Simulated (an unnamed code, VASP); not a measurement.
## C214N: VASP beside the unnamed code

Aim: how closely do two programs agree when they are given the same cell, functional and k mesh? Of the first pair: The structure shown is the start of the unnamed-code relaxation below; VASP solves that cell, so the two are compared at the walk's first step.

Program: the unnamed code. Level of theory: plane waves, with VASP 6.6.1 beside it; r2SCAN. Results are calculated unless marked as measured.

**1. Set-up**

The cell holds 215 atoms: 214 C and 1 N. Its edges and angles: a = 10.681 Å, b = 10.681 Å, c = 10.681 Å, α = 90.0°, β = 90.0°, γ = 90.0°. It derives from C (C (Fd-3m)). Nearest the centre at fractional (0.458, 0.458, 0.542): N215 at 0.77 Å, C108 at 1.93 Å, C109 at 1.93 Å, C113 at 1.94 Å, C112 at 1.94 Å, C105 at 1.95 Å, C110 at 1.96 Å, C40 at 2.61 Å. The cell carries charge −1.

**2. The unnamed code: relaxation, r2SCAN**

The unnamed code runs on its default PAW (the set named soft_2) files.

The two programs are compared at the cell with which this relaxation starts, whose forces are those of its first step.

input.yaml reads:

```yaml
relax:
  f_tol: 0.02
  max_steps: 80
  random_displacement: { amplitude: 0.02, seed: 380 }
crystal:
  lattice:
    - [10.68081151, 0.0, 0.0]
    - [0.0, 10.68081151, 0.0]
    - [0.0, 0.0, 10.68081151]
  atoms:
    - { symbol: C, position: [0.0, 0.0, 0.166666667] }
    - { symbol: C, position: [0.0, 0.166666667, 0.0] }
    - { symbol: C, position: [0.166666667, 0.0, 0.0] }
    - { symbol: C, position: [0.166666667, 0.166666667, 0.166666667] }
    - { symbol: C, position: [0.083333333, 0.083333333, 0.25] }
    - { symbol: C, position: [0.083333333, 0.25, 0.083333333] }
    - { symbol: C, position: [0.25, 0.083333333, 0.083333333] }
    - { symbol: C, position: [0.25, 0.25, 0.25] }
    - { symbol: C, position: [0.0, 0.0, 0.5] }
    - { symbol: C, position: [0.0, 0.166666667, 0.333333333] }
    - { symbol: C, position: [0.166666667, 0.0, 0.333333333] }
    - { symbol: C, position: [0.166666667, 0.166666667, 0.5] }
    - { symbol: C, position: [0.083333333, 0.083333333, 0.583333333] }
    - { symbol: C, position: [0.083333333, 0.25, 0.416666667] }
    - { symbol: C, position: [0.25, 0.083333333, 0.416666667] }
    - { symbol: C, position: [0.25, 0.25, 0.583333333] }
    - { symbol: C, position: [0.0, 0.0, 0.833333333] }
    - { symbol: C, position: [0.0, 0.166666667, 0.666666667] }
    - { symbol: C, position: [0.166666667, 0.0, 0.666666667] }
    - { symbol: C, position: [0.166666667, 0.166666667, 0.833333333] }
    - { symbol: C, position: [0.083333333, 0.083333333, 0.916666667] }
    - { symbol: C, position: [0.083333333, 0.25, 0.75] }
    - { symbol: C, position: [0.25, 0.083333333, 0.75] }
    - { symbol: C, position: [0.25, 0.25, 0.916666667] }
    - { symbol: C, position: [0.0, 0.333333333, 0.166666667] }
    - { symbol: C, position: [0.0, 0.5, 0.0] }
    - { symbol: C, position: [0.166666667, 0.333333333, 0.0] }
    - { symbol: C, position: [0.166666667, 0.5, 0.166666667] }
    - { symbol: C, position: [0.083333333, 0.416666667, 0.25] }
    - { symbol: C, position: [0.083333333, 0.583333333, 0.083333333] }
[... 77 lines left out ...]
    - { symbol: "N", position: [0.416666667, 0.416666667, 0.583333333] }
[... 99 lines left out ...]
    - { symbol: C, position: [0.666666667, 0.666666667, 0.833333333] }
    - { symbol: C, position: [0.666666667, 0.833333333, 0.666666667] }
    - { symbol: C, position: [0.833333333, 0.666666667, 0.666666667] }
    - { symbol: C, position: [0.833333333, 0.833333333, 0.833333333] }
    - { symbol: C, position: [0.75, 0.75, 0.916666667] }
    - { symbol: C, position: [0.75, 0.916666667, 0.75] }
    - { symbol: C, position: [0.916666667, 0.75, 0.75] }
    - { symbol: C, position: [0.916666667, 0.916666667, 0.916666667] }
total_charge: -1
basis:
  ecutwfc: 500
  xc_grid: 2
hamiltonian:
  xc: r2scan
kpoints:
  mp_grid: { grid: [1, 1, 1] }
magnetization:
  spin_polarized: true
  initial_magnetization: 2
  spin_locking: { lock_magnetization: hard }
scf:
  occupations: { method: fermi_dirac, width: 0.01 }
  max_iter: 120
output:
  forces: true
checkpoint:
  write: "../relax.run"
  compress: false
  write_wavefunctions: true
  write_every: 100000
```

Started as:

```sh
> dft run input.yaml --threads 32 --pin off --max-ram 84787MiB --backend cuda --events-out ev --progress --plain --runs-dir out --max-vram 78GiB
```

Numbers of over 12 decimals in the logs are rounded to 6 here.

The log of the run:

```text
Warning: This run holds its total moment fixed (magnetization.spin_locking.lock_magnetization: hard) and mixes its density by anderson or broyden (scf.mixing.algorithm, typed or taken by auto). Slabs with a fixed moment have converged under broyden above another state at the same moment, at the default mixing steps and at smaller ones, and under scf.lower_state_search: standard, light or off a state that such a mixer
Engine: dft, aarch64-unknown-linux-gnu
Pseudopotentials: kind: paw
Pseudopotential: C, paw, valence charge 4, recommended cutoff 500 eV (meta_gga), C.paw
Pseudopotential: N, paw, valence charge 5, recommended cutoff 500 eV (meta_gga), N.paw
Functional definition: r2SCAN
  parameter k0 = 0.174
  parameter k1 = 0.065
  parameter a1 = 4.9479
  exchange = r2scan_x(k0 = k0, k1 = k1, a1 = a1)
  correlation = r2scan_c
[...]
Crystal: 215 atoms, lattice volume = 1218.464 Å³
Basis set: ecut = 500 eV, 31103 PW (Γ), exchange–correlation on 160×160×160 points (8 copies of the dense FFT grid, shifted against one another)
Bands: 647, of which v1, the nominal top of the filled ones, is band 431 counted from 1 (430 counted from 0)
Symmetry: 1 space group operations
k-points: 1
Non-local potential: C, projectors of the file, l = 0: 2, l = 1: 2, l = 2: 1
Non-local potential: N, projectors of the file, l = 0: 2, l = 1: 2, l = 2: 1
PAW form: soft (Blöchl's): semilocal exchange-correlation on the pseudo side does not see the compensation charge
PAW frozen core: C, regenerated for the run's functional (the file was generated under x = pbe(κ = 0.804, μ = 0.219515), c = pbe(β = 0.066725))
PAW frozen core: N, regenerated for the run's functional (the file was generated under x = pbe(κ = 0.804, μ = 0.219515), c = pbe(β = 0.066725))
PAW one-centre angular grid: C, 302 points (default); XC on 239 of its mesh's 2573 points in the sphere
PAW one-centre angular grid: N, 302 points (default); XC on 160 Gauss nodes
Initial density: superposition of atomic densities (chi_scale 0.1, normalization cell, long waves kept (reshape's long-wave potential 0.20 eV rms))
Starting moments: Σ|m| = 2 μB on 215 of 215 sites
Initial wavefunctions: pseudopotential atomic-orbital guess
[...]
Functional: x = r2scan, c = r2scan; τ floored in thin density (d = 2e-4 eV/Å³)
SCF iter   1: F=—  HF=-54208.932651 eV  |Δ(HF+E_count)|=         —  Δρ=6.94e-2 (↑6.94e-2 ↓6.90e-2)  dr2=1.62e2  dr2_τ=1.28e1  dr2_m=6.32e-1  M=2.000 μB ∫|m|=2.007 μB  Hψ=5298
preconditioner: auto → Resta (q_TF=auto, 2.575 Å⁻¹)  ε∞=4.0  [insulator: Δε(μ)=0.735 eV  Ē_g=18.122 eV  σ=0.010 eV  W_gap=1.00  n_scr=364 (ndim 8)  ℏωp=31.2 eV  f_vac=0.000  D(μ)=0.00/eV (n_scr^D=0)  ε∞_Penn≈4.0]
spin=Collinear: Resta preconditioning applied to the charge; magnetization (m = ρ↑ − ρ↓) channel mixes plain (no charge-response kernel on spin).
SCF iter   2: F=—  HF=-54201.870736 eV  |Δ(HF+E_count)|=    7.06e0  Δρ=5.06e-2 (↑5.06e-2 ↓5.06e-2)  dr2=8.81e1  dr2_τ=4.47e-1  dr2_m=1.16e-2  M=2.000 μB ∫|m|=2.264 μB  Hψ=2289  κ⁻¹=1.0e0(r=1)
[...]
SCF iter  11: F=-54192.238620 eV  HF=-54192.238609 eV  |Δ(HF+E_count)|=   3.59e-5  Δρ=9.25e-6 (↑9.17e-6 ↓9.25e-6)  dr2=1.85e-6  dr2_τ=2.38e-8  dr2_m=1.10e-8  M=2.000 μB ∫|m|=2.352 μB  Hψ=2867
SCF 1 converged in 11 iterations: F = -54192.238620 eV  dr2 = 1.85e-6
  greatest PAW one-centre occupation: 0.804 electrons in one spin orbital (limit 2), on the N atom at site 107 (counted from 0), in its partial waves of l = 0
relax step   1: F+E_penalty+E_count = -54192.23861984 eV  Δ(F+E_penalty+E_count) = +0.000e0 eV  max|allowed force component| = 2.418e0 eV/Å  Δτ_max = 0.0000 Å  (11 SCF iters, dr2 threshold 1.00e-5 eV, accepted)
[...]
relax step   2: F+E_penalty+E_count = -54194.46412035 eV  Δ(F+E_penalty+E_count) = -2.226e0 eV  max|allowed force component| = 1.213e0 eV/Å  Δτ_max = 0.1256 Å  (7 SCF iters, dr2 threshold 1.00e-4 eV, accepted)
[...]
relax step   3: F+E_penalty+E_count = -54194.92722622 eV  Δ(F+E_penalty+E_count) = -4.631e-1 eV  max|allowed force component| = 1.168e0 eV/Å  Δτ_max = 0.0650 Å  (6 SCF iters, dr2 threshold 9.19e-5 eV, accepted)
[...]
relax step   4: F+E_penalty+E_count = -54194.99294606 eV  Δ(F+E_penalty+E_count) = -6.572e-2 eV  max|allowed force component| = 7.712e-2 eV/Å  Δτ_max = 0.0293 Å  (5 SCF iters, dr2 threshold 1.00e-4 eV, accepted)
[...]
relax step   5: F+E_penalty+E_count = -54194.99471382 eV  Δ(F+E_penalty+E_count) = -1.768e-3 eV  max|allowed force component| = 2.449e-2 eV/Å  Δτ_max = 0.0030 Å  (7 SCF iters, accepted)
[...]
relax step   6: F+E_penalty+E_count = -54194.99476484 eV  Δ(F+E_penalty+E_count) = -5.102e-5 eV  max|allowed force component| = 9.510e-3 eV/Å  Δτ_max = 0.0015 Å  (5 SCF iters, accepted)
[...]
NSCF: frozen V_eff on 1 k-points
the band table was solved once a step of the walk had ended and its energy, with any forces and stress, was formed, with the checks that follow a solve (6800 applications of the Hamiltonian). They found nothing against the state; the energy, forces and stress were not computed again (output.eigenvalues in the input reference)
[...]
iter 1 solved again at ethr=3.26e-12 eV; its pass at ethr=3.10e-3 eV (dr2=2.81e-8 eV) is discarded
SCF iter   1: F=—  HF=-54194.994765 eV  |Δ(HF+E_count)|=         —  Δρ=1.06e-6 (↑1.06e-6 ↓1.05e-6)  dr2=2.81e-8  dr2_τ=3.86e-10  dr2_m=3.92e-10  M=2.000 μB ∫|m|=2.424 μB  Hψ=4458
[...]
SCF iter   2: F=-54194.994765 eV  HF=-54194.994765 eV  |Δ(HF+E_count)|=   3.81e-9  Δρ=7.76e-7 (↑7.73e-7 ↓7.76e-7)  dr2=1.44e-8  dr2_τ=1.84e-10  dr2_m=3.53e-11  M=2.000 μB ∫|m|=2.424 μB  Hψ=2184
SCF 7 converged in 2 iterations: F = -54194.994765 eV  dr2 = 1.44e-8
[...]
NSCF: frozen V_eff on 1 k-points
the band table was solved once a step of the walk had ended and its energy, with any forces and stress, was formed, with the checks that follow a solve (4737 applications of the Hamiltonian). They found nothing against the state; the energy, forces and stress were not computed again (output.eigenvalues in the input reference)
SCF converged after 2 iterations
Stability not checked: this state was not tested for a lower state beside it, because the mixer in use, unlike msr1, does not test its closes by its own steps (another_mixer; see scf.mixing.algorithm and scf.lower_state_search)
Magnetization: 2.0000 μB (432.0000 up, 430.0000 down)
Absolute magnetization: 2.4236 μB (∫|ρ↑−ρ↓|, with the PAW one-centre terms)
Spin contamination: 0.0174 ħ² per cell (⟨S²⟩ above its minimum at these occupations)
Per-site moments (μB) at R_I (Å): [(-4.018242919202494e-5, 0.635818), (9.21102822593352e-6, 0.635452), (9.224141406136202e-6, 0.635452), (8.923991882265219e-5, 0.635601), (0.000192622, 0.635601), (0.000101774, 0.635131), (0.000101758, 0.635131), (0.000379206, 0.635056), (0.00138388, 0.6343
Free energy (F): -54194.994765 eV
Harris-Foulkes:  -54194.994765 eV  (|F-HF|=3.18e-9)
Internal energy: -54194.994765 eV  (E = F + TS)
E sigma→0 (E₀):  -54194.994765 eV
Fermi energy:    15.856674 (↑ 16.265526, ↓ 15.694185) eV
--- Per-component energies (eV) ---
  E_band       = 3251.314242
  E_kinetic    = 19906.656146
  E_local      = -13326.478239  (includes V_loc(G=0)·N_el)
  E_nonlocal   = 5676.282551
  E_hartree    = 2979.859274
  E_xc         = -10336.369747
  E_vxc        = -14286.636388  (∫ρ·V_xc dr)
  E_paw        = -21688.530925  (= ΣΔE_a)
  E_vpaw       = -1432.867621  (= ΣTr[D̂ρ^β])
  E_aug_tail   = 0.000916  (compensation charges beyond the density's cutoff)
  E_vtau       = 754.638493  (kinetic-family band-sum trace: ∫τ·v_τ [+ j·A + Jᵃ·Aᵃ] dr)
  E_ewald      = -37401.083596
  E_core_change = -5.331144  (= ΣΔE_core)
  E_smearing   = -0.000000  (= −TS)
  E_closure    = -0.000000  (closes the sum)
  E_deformation_potential = -21.572731  (in the stress; not in F)
  Σ components = -54194.994765   (vs F -54194.994765, Δ=0.00e0)
--- Forces (eV/Å), atoms counted from 1 ---
  atom   1  C      0.00014566     0.00018418     0.00020763
  atom   2  C      0.00017162    -0.00019537    -0.00018077
  atom   3  C     -0.00022371     0.00032565    -0.00018436
  atom   4  C      0.00010469     0.00000528    -0.00025304
  atom   5  C     -0.00025482    -0.00000384    -0.00042298
  atom   6  C      0.00002054    -0.00032504     0.00029465
  [... 209 more lines of this table ...]
  max |Σ_I F_I| component: 9.27e-3 eV/Å
--- Band table (eV) ---
  k-point 0 ↑: bands = ["-9.5057", "-8.6402", "-8.4461", "-8.4461", "-8.4020", "-8.4020", "-8.3154", "-7.7595", "-7.3961", "-7.3960", "-7.3873", "-7.3872", "-7.3736", "-7.3488", "-7.3488", "-7.3367", 
  k-point 0 ↓: bands = ["-9.5001", "-8.6374", "-8.4433", "-8.4433", "-8.3942", "-8.3942", "-8.3026", "-7.7561", "-7.3937", "-7.3936", "-7.3851", "-7.3851", "-7.3687", "-7.3417", "-7.3417", "-7.3339", 
--- Relaxed structure (6 steps of the walk, 6 accepted, 0 SCFs on fresh bases) ---
  F+E_penalty+E_count = -54194.99476484 eV   max|allowed force component| = 9.510e-3 eV/Å
  atoms:
    - { symbol: C, position: [2.926220636106787e-6, 0.000132325, 0.166700] }
    - { symbol: C, position: [-0.000162104, 0.166754, 9.22138255429695e-5] }
    - { symbol: C, position: [0.166624, -3.2333691388232714e-5, 9.211030028401537e-5] }
    - { symbol: C, position: [0.166777, 0.166907, 0.167025] }
    - { symbol: C, position: [0.083397, 0.083526, 0.250134] }
    - { symbol: C, position: [0.083318, 0.250111, 0.083609] }
  [... 209 more lines of this table ...]
```

It took 11 s on 1 × NVIDIA GB200 (shared by up to 2 runs) with 32 threads of Arm Neoverse V2, shared host; peak memory 2.6 GiB.

Reading the cycles: dr2 is the Hartree energy of the density residual (eV), the measure of convergence; HF is the Harris–Foulkes estimate of the energy, which meets the free energy F at convergence.

**3. VASP: single point, r2SCAN, start cell, pair 1**

The same cell, functional, mesh and smearing now go to VASP, with its own data sets.

Lines of VASP's logs that name or quote its potential files are left out.

INCAR reads:

```
SYSTEM = C214N
PREC = Accurate
ENCUT = 580
EDIFF = 1E-06
NELM = 200
ISMEAR = -1
SIGMA = 0.01
LREAL = Auto
ALGO = Normal
METAGGA = R2SCAN
LASPH = .TRUE.
NELECT = 862
NBANDS = 581
ISPIN = 2
MAGMOM = -0 0 0 0 0 0 0 0 0 -0 -0 0 0 0 0 0 0 -0 -0 0 0 -0 -0 -0 -0 0 -0 0 0 0 0 0.02 -0 -0 -0 -0 0 0 0 0 -0 -0 -0 0 0 0 0 0 -0 -0 -0 -0 0 0 0 0 -0 -0 -0 0 0 0 0.02 0 -0 -0 -0 0 0 0 0 0 -0 -0 0 0 0 0 0 0.02 -0 -0 -0 -0 0 0 0 0 -0 -0 -0 0 0 0 0 0 -0 -0 -0 -0 0.01 0 0 0.01 0 -0.01 -0.01 0.27 0.27 0.27 -0 0 0 -0 0 0 0 0 -0 -0 -0 0 0.02 0 0 0 -0.01 -0 -0.01 -0 0.01 0 0.01 0 -0 -0 -0.01 0 0 0 0.02 0 -0 -0 -0 -0 0 0 0 0 -0 -0 -0 0 0 0.02 0 0 -0 -0 -0 0 0 0 0 0 -0 -0 -0 0 0.02 0 0 0 -0.01 -0.01 -0 -0 0.01 0.01 0 0 -0 -0.01 -0 0 0 0.02 0 0 -0 -0 -0 -0 0 0 0 0 -0.01 -0 -0 0 0.02 0 0 0 -0 -0 -0 -0 0 0 0 0 -0
LORBIT = 11
LWAVE = .FALSE.
LCHARG = .FALSE.
ISIF = 2
NUPDOWN = 2
GGA_COMPAT = .FALSE.
LMIXTAU = .TRUE.
```

POSCAR reads:

```
C214N
1.0
   10.6808115072      0.0000000000      0.0000000000
    0.0000000000     10.6808115072      0.0000000000
    0.0000000000      0.0000000000     10.6808115072
C N
214 1
Direct
    0.9992509932      0.0014980135      0.1659049969
    0.0017788911      0.1666540037      0.9995318708
[... 13 atom lines left out ...]
    0.2491383729      0.2488574954      0.5820718768
[... 15 atom lines left out ...]
    0.2508236381      0.5818846251      0.2490447470
[... 3 atom lines left out ...]
    0.1659049969      0.4994002559      0.5015536503
    0.0846377637      0.4154178732      0.5828208836
[... 1 atom line left out ...]
    0.2497001280      0.4160732541      0.4148561181
    0.2511981415      0.5820718768      0.5827272577
[... 2 atom lines left out ...]
    0.1675902621      0.3326526264      0.6651180011
[... 3 atom lines left out ...]
    0.2510108898      0.4173840159      0.7486322546
[... 15 atom lines left out ...]
    0.2494192504      0.7483513771      0.4173840159
[... 16 atom lines left out ...]
    0.5832890128      0.2515726448      0.2489511212
[... 1 atom line left out ...]
    0.3334016332      0.1675902621      0.3349932725
[... 1 atom line left out ...]
    0.4982767458      0.1671221329      0.4994002559
[... 1 atom line left out ...]
    0.4175712676      0.2510108898      0.4154178732
[... 1 atom line left out ...]
    0.5847870263      0.2507300122      0.5824463802
[... 1 atom line left out ...]
    0.3343378916      0.1682456430      0.6670841439
[... 3 atom lines left out ...]
    0.4173840159      0.2485766178      0.7490067580
[... 6 atom lines left out ...]
    0.4162605058      0.4184139002      0.2503555089
[... 2 atom lines left out ...]
    0.5849742780      0.5842252713      0.2497001280
    0.3321844972      0.3335888849      0.4985576233
    0.3338697624      0.5006173919      0.3349932725
    0.4987448750      0.3322781230      0.3342442658
    0.4155114990      0.5820718768      0.4173840159
    0.5837571420      0.4159796282      0.4183202744
    0.5848806522      0.5843188971      0.5836635162
    0.3318099938      0.3321844972      0.8333636441
    0.3335888849      0.4986512491      0.6679267765
    0.4982767458      0.3329335039      0.6670841439
    0.4999620110      0.4984639975      0.8343935284
    0.4181330227      0.4171031384      0.9156607617
    0.4182266485      0.5823527544      0.7503175198
    0.5826336319      0.4159796282      0.7484450029
[... 9 atom lines left out ...]
    0.3348996467      0.6664287629      0.5010855211
[... 1 atom line left out ...]
    0.4988385008      0.6662415113      0.3348060208
[... 1 atom line left out ...]
    0.4165413833      0.7483513771      0.5824463802
[... 1 atom line left out ...]
    0.5831953870      0.7490067580      0.4182266485
[... 3 atom lines left out ...]
    0.4987448750      0.6679267765      0.6659606337
[... 3 atom lines left out ...]
    0.5833826387      0.7486322546      0.7487258805
[... 33 atom lines left out ...]
    0.6653988787      0.3328398781      0.5012727728
    0.6659606337      0.5017409020      0.3331207556
[... 1 atom line left out ...]
    0.8324273857      0.4984639975      0.4994002559
    0.7501302682      0.4184139002      0.5827272577
    0.7482577513      0.5837571420      0.4171967642
[... 3 atom lines left out ...]
    0.6666160146      0.4985576233      0.6654925045
[... 14 atom lines left out ...]
    0.6661478854      0.6656797562      0.5015536503
[... 15 atom lines left out ...]
    0.4154178732      0.4179457710      0.5827272577
```

KPOINTS reads:

```
Automatic mesh
0
Gamma
1 1 1
0 0 0
```

Potentials, in the order of the species: C and N (PBE family, release 64).

Started as:

```sh
> export OMP_NUM_THREADS=3
> mpirun -np 1 vasp_gam
```

The log of the run:

```text
[banner, memory and clock lines left out]
running    1 mpi-ranks, on    1 nodes
[...]
Offloading initialized ...    1 GPUs detected
[...]
|                                                                             |
|               ----> ADVICE to this user running VASP <----                  |
|                                                                             |
|     You enforced a specific xc type in the INCAR file but a different       |
|     [... a line on the potential file left out ...]
|     I HOPE YOU KNOW WHAT YOU ARE DOING!                                     |
|                                                                             |

 LDA part: xc-table for (None), standard interpolation
 POSCAR, INCAR and KPOINTS ok, starting setup
[...]
entering main loop
       N       E                     dE             d eps       ncg     rms          rms(c)
DAV:   1     0.646787497493E+04    0.64679E+04   -0.57731E+05  2324   0.174E+03
DAV:   2    -0.168751891578E+04   -0.81554E+04   -0.76371E+04  3070   0.380E+02
DAV:   3    -0.232517211452E+04   -0.63765E+03   -0.63044E+03  2936   0.101E+02
DAV:   4    -0.233945262222E+04   -0.14281E+02   -0.14211E+02  2888   0.164E+01
DAV:   5    -0.233980231400E+04   -0.34969E+00   -0.34888E+00  2904   0.240E+00BRMIX: very serious problems
 the old and the new charge density differ
 old charge density:   861.00000 new  862.00000
    0.537E+01
DAV:   6    -0.210138296420E+04    0.23842E+03   -0.32820E+01  2848   0.826E+00    0.392E+01
DAV:   7    -0.209090106899E+04    0.10482E+02   -0.27647E+01  2776   0.688E+00    0.115E+01
DAV:   8    -0.209109833157E+04   -0.19726E+00   -0.15013E+00  2936   0.174E+00    0.477E+00
DAV:   9    -0.209112309426E+04   -0.24763E-01   -0.11108E-01  2880   0.614E-01    0.209E+00
[...]
DAV:  15    -0.209112700107E+04   -0.34200E-05   -0.55176E-06  2608   0.419E-03    0.523E-03
DAV:  16    -0.209112700308E+04   -0.20046E-05   -0.13285E-06  1912   0.182E-03    0.260E-03
DAV:  17    -0.209112700342E+04   -0.34065E-06   -0.31661E-07  1720   0.877E-04
   1 F= -.20911270E+04 E0= -.20911270E+04  d E =-.475255E-11  mag=     2.0000
```

Hardware: 1 × NVIDIA H100 80GB HBM3 (shared with other runs) with 1 MPI rank × 3 threads of AMD EPYC 7R13 (Zen 3), shared host.

From OUTCAR (step 3):

```text
 magnetization (x)
# of ion       s       p       d       tot
------------------------------------------
    1       -0.000  -0.000   0.000  -0.000
    2       -0.000   0.000   0.000   0.000
    3       -0.000   0.000   0.000   0.000
    4        0.000   0.000   0.000   0.000
    5        0.000   0.000   0.000   0.000
    6        0.000   0.000   0.000   0.000
[...]
213        0.000   0.001   0.000   0.002
  214        0.000   0.000   0.000   0.000
  215       -0.002  -0.000   0.000  -0.003
--------------------------------------------------
tot          0.228   1.084   0.000   1.312
```

The run ends at a pressure of 2.57 GPa, with forces up to 3.5 eV/Å.

[end of part 1 of 2]

[Lines on the potential files, build, host, timing and source positions are cut from VASP's logs without a mark.]

[Logs are printed without paths, hosts, clocks, repeated set-up lines and the standing remarks that a program may print on its own settings, such as how far it seeks lower states.]

[Hosts, paths, dates, database ids (printed as entryN), source tags and the programs' standing remarks are cut or masked in the printed files.]

[VASP runs that did not converge can be left out without a line of their own.]
